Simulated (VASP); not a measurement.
Input of a VASP 6.6.1 run:

The input INCAR:

```
SYSTEM = Cu
PREC = Accurate
ENCUT = 600
EDIFF = 1E-8
ISMEAR = -1
SIGMA = 0.05
LREAL = .FALSE.
LASPH = .TRUE.
NELM = 60
ALGO = Normal
ISIF = 3
LWAVE = .FALSE.
LCHARG = .TRUE.
IBRION = 6
NFREE = 2
POTIM = 0.015
NSW = 1
```

Contents of KPOINTS:

```
regular mesh
0
G
  10 10 10
  0 0 0
```

Contents of POSCAR:

```
Cu
1.0
   -1.4427933200      1.4427933200      1.3760814500
    1.4427933200     -1.4427933200      1.3760814500
    1.4427933200      1.4427933200     -1.3760814500
Cu
1
Direct
    0.0000000000      0.0000000000      0.0000000000
```

Potentials or basis: VASP PAW LDA potentials, release 64 (Cu).

The run is started by

```console
$ cat potpaw_LDA.64/Cu/POTCAR > POTCAR
$ mpirun -np 1 vasp_std > vasp.out
```

Task: What does it give for the Voigt bulk modulus?

Result: 144 GPa.

Elastic tensor in Voigt notation (GPa, in the Cartesian axes of the cell as first typed):
```
 81 194 150   0   0   0
194  81 150   0   0   0
150 150 147   0   0   0
  0   0   0  28   0   0
  0   0   0   0  28   0
  0   0   0   0   0  77
```

Note on the elastic constants: the pressures along x, y and z are −6.3, −6.3 and −8.1 GPa, from the first "in kB" line of OUTCAR. By the convention of its IBRION = 6 tables, VASP leaves the pressure out of the nine constants of the upper-left block (C11, C12, …, C33). The slopes of stress against strain, which give the moduli and decide stability, include it. So each of those nine had the mean of the pressures along its two axes added, and the others, such as C44, are unchanged. For a stress that isn't hydrostatic this is approximate, and the constants may still be off by about 1.8 GPa. That makes C11 81 GPa in place of 87, and the Voigt bulk modulus 144 GPa in place of 151.

Caveat: the cell is under stress, which shifts elastic constants; the elastic tensor has a negative eigenvalue, so either the cell is unstable as it stands or the mesh is too thin.

Timing: the LDA elastic-constant run behind this took 1.7 min of wall time on one MPI rank of Intel Xeon 6975P-C (Granite Rapids). The host was shared with other jobs.
